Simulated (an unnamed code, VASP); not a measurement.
# Cross-check of BN between VASP and the unnamed code, part 3 of 3

One calculation is typed for both programs; each brings its own data sets. How far apart do they land? The cell is taken from a series of runs on this material, whose earlier steps may have relaxed, scaled, displaced or heated it; both programs get it as it stands.

VASP 6.6.1 and the unnamed code.

So far: VASP: zone-centre phonons, PBE, pair 1; the unnamed code: zone-centre phonons, PBE, pair 1; Differences; the unnamed code: zone-centre phonons, PBE, pair 2; VASP: zone-centre phonons, PBE, pair 2; the unnamed code: zone-centre phonons, PBE, pair 3.

## 9. VASP: zone-centre phonons, PBE, pair 3

Level of this step: PBE; plane waves and PAW (B, N) (VASP).

The same cell, functional and mesh now go to VASP, with its own data sets.

Input file INCAR:

```
SYSTEM = BN
PREC = Accurate
ENCUT = 600
EDIFF = 1E-08
NELM = 120
ISMEAR = 0
SIGMA = 0.01
LREAL = .FALSE.
ALGO = Normal
GGA = PE
NBANDS = 10
LORBIT = 11
LWAVE = .FALSE.
LCHARG = .FALSE.
ISIF = 2
IBRION = 8
LEPSILON = .TRUE.
LASPH = .TRUE.
GGA_COMPAT = .FALSE.
EFERMI = MIDGAP
KPAR = 2
```

Input file POSCAR:

```
BN
1.0
    0.0000000000      1.8664041152      1.7883842943
    1.8664041152      0.0000000000      1.7883842943
    1.8664041152      1.8664041152      0.0000000000
B N
1 1
Direct
    0.0000000000      0.0000000000      0.0000000000
    0.2500000000      0.2500000000      0.2500000000
```

Input file KPOINTS:

```
Automatic mesh
0
Gamma
12 12 12
0 0 0
```

Potentials, in the order of the species: B and N (PBE family, release 64).

The run is started by

```bash
$ mpirun -np 2 vasp_std
```

Numbers of over 12 decimals in the logs are rounded to 6 here.

The log of the run:

```text
[... set-up lines as in an earlier step ...]
 entering main loop
       N       E                     dE             d eps       ncg     rms          rms(c)
DAV:   1     0.149372365793E+02    0.14937E+02   -0.54642E+03  3292   0.889E+02
DAV:   2    -0.176365000627E+02   -0.32574E+02   -0.31522E+02  3988   0.195E+02
DAV:   3    -0.182878831475E+02   -0.65138E+00   -0.65018E+00  3826   0.242E+01
DAV:   4    -0.182889147381E+02   -0.10316E-02   -0.10315E-02  3594   0.104E+00
[...]
DAV:  11    -0.174014564554E+02   -0.55263E-05   -0.10156E-05  3852   0.278E-02    0.970E-03
DAV:  12    -0.174014564919E+02   -0.36485E-07   -0.18747E-06  3702   0.104E-02    0.647E-04
DAV:  13    -0.174014564841E+02    0.77630E-08   -0.28129E-08  3670   0.176E-03
   1 F= -.17401456E+02 E0= -.17401456E+02  d E =0.000000E+00
 Linear response reoptimize wavefunctions to high precision
DAV:   1    -0.174014565042E+02   -0.20022E-07   -0.40091E-09  3548   0.564E-04
DAV:   2    -0.174014565042E+02    0.14779E-11   -0.20176E-11  2052   0.538E-05
 Linear response G [H, r] |phi>, progress :
  Direction:   1
[...]
RMM:  11    -0.229495436809E+00   -0.39147E-08    0.96890E-10 14154   0.191E-05    0.106E-07
 first order change of Fermi-energy   0.30583E-04
 force on displaced ion       2 direction 1 : -20.675  -0.000   0.000
 Born effective charge ion    2 direction 1 :  -1.978   0.000   0.000
 Linear response progress:
  Degree of freedom:   4/  4
       N       E                     dE             d eps       ncg     rms          rms(c)
RMM:   1    -0.230461019244E+00   -0.23046E+00    0.12340E-01 11615   0.332E+00
RMM:   2    -0.226396176221E+00    0.40648E-02   -0.25123E-03  8536   0.545E-01    0.203E-01
RMM:   3    -0.227539213218E+00   -0.11430E-02   -0.31210E-04  8272   0.143E-01    0.112E-01
RMM:   4    -0.229554515355E+00   -0.20153E-02   -0.29786E-04  8010   0.140E-01    0.238E-02
[...]
RMM:   9    -0.229620791157E+00    0.52773E-07   -0.69761E-10  9424   0.595E-05    0.319E-06
RMM:  10    -0.229620805975E+00   -0.14819E-07   -0.52695E-10  8872   0.183E-05    0.105E-06
RMM:  11    -0.229620812905E+00   -0.69297E-08   -0.57262E-10  8283   0.178E-05    0.150E-07
 first order change of Fermi-energy   0.91958E-03
 force on displaced ion       2 direction 3 :   0.000   0.000 -21.988
 Born effective charge ion    2 direction 3 :   0.000   0.000  -1.858
 Born effective charges drift removed
 Linear response finished
```

From OUTCAR (step 9):

```text
  Total       -1.8309592     -1.8309592     -0.0013375      0.0000000      0.0000000      0.0000000
  in kB     -235.4436834   -235.4436834     -0.1719852      0.0000000      0.0000000      0.0000000
  external PRESSURE =    -157.0197840 kB  Pullay stress =       0.0000000 kB

 POSITION                                       TOTAL-FORCE (eV/Angst)
 -----------------------------------------------------------------------------------
      0.00000      0.00000      0.00000        -0.000000     -0.000000     -0.000000
      0.93320      0.93320      0.89419         0.000000      0.000000      0.000000
 -----------------------------------------------------------------------------------
    total drift:                                0.000000      0.000000      0.000000

 MACROSCOPIC STATIC DIELECTRIC TENSOR (including local field effects in DFT)
 ------------------------------------------------------
           4.743029     0.000000     0.000000
           0.000000     4.743029     0.000000
           0.000000     0.000000     4.541136
 ------------------------------------------------------

 MACROSCOPIC STATIC DIELECTRIC TENSOR IONIC CONTRIBUTION
 ------------------------------------------------------
           2.749159     0.000000     0.000000
           0.000000     2.749159     0.000000
           0.000000     0.000000     2.281550
 ------------------------------------------------------

[... 1 part as in an earlier step ...]

[... 1 further part left out ...]
```

## 10. Side by side

Both answers:

| quantity | unnamed code | VASP | difference |
| --- | --- | --- | --- |
| ε∞ xx | 4.74 | 4.74 | +0.04 % |
| ε∞ yy | 4.74 | 4.74 | +0.04 % |
| ε∞ zz | 4.54 | 4.54 | +0.05 % |
| Born charge of B1 (mean of the diagonal) (e) | 1.94 | 1.94 | 0.00 |
| Born charge of N2 (mean of the diagonal) (e) | -1.94 | -1.94 | 0.00 |
| optical mode 1 to 2 (cm⁻¹) | 954.5 | 959.9 | -0.56 % |
| optical mode 3 (cm⁻¹) | 985.4 | 990.0 | -0.46 % |

Modes are paired by rising frequency, not by their patterns, so a pair may set unlike modes beside each other; they are those without the splitting of longitudinal modes.

## 11. Summary of results

- r.m.s. difference of the optical zone-centre modes, each program's sorted by frequency (zone-centre phonons, PBE, pair 1): 5.1 cm⁻¹
- difference in optical mode 1 to 2 (zone-centre phonons, PBE, pair 1): -0.5 %
- r.m.s. difference of the optical zone-centre modes, each program's sorted by frequency (zone-centre phonons, PBE, pair 2): 5.2 cm⁻¹
- difference in optical mode 1 to 2 (zone-centre phonons, PBE, pair 2): -0.5 %
- r.m.s. difference of the optical zone-centre modes, each program's sorted by frequency (zone-centre phonons, PBE, pair 3): 5.1 cm⁻¹
- difference in optical mode 1 to 2 (zone-centre phonons, PBE, pair 3): -0.6 %

**Reading.** The r.m.s. difference of the optical zone-centre modes, each program's sorted by frequency is 5.1 cm⁻¹ (zone-centre phonons, PBE, pair 1). Among the rows given in per cent, the largest difference of the zone-centre phonons, PBE, pair 1 pair is in optical mode 1 to 2, -0.5 %. Among the rows given in per cent, the largest difference of the zone-centre phonons, PBE, pair 2 pair is in optical mode 1 to 2, -0.5 %. Among the rows given in per cent, the largest difference of the zone-centre phonons, PBE, pair 3 pair is in optical mode 1 to 2, -0.6 %. How closely two codes agree says nothing of how well the functional describes the real material.

[Lines on the potential files, build, host, timing and source positions are cut from VASP's logs without a mark.]

[Logs are printed without paths, hosts, clocks, repeated set-up lines and the standing remarks that a program may print on its own settings, such as how far it seeks lower states.]

[Hosts, paths, dates, database ids (printed as entryN), source tags and the programs' standing remarks are cut or masked in the printed files.]

[VASP runs that did not converge can be left out without a line of their own.]
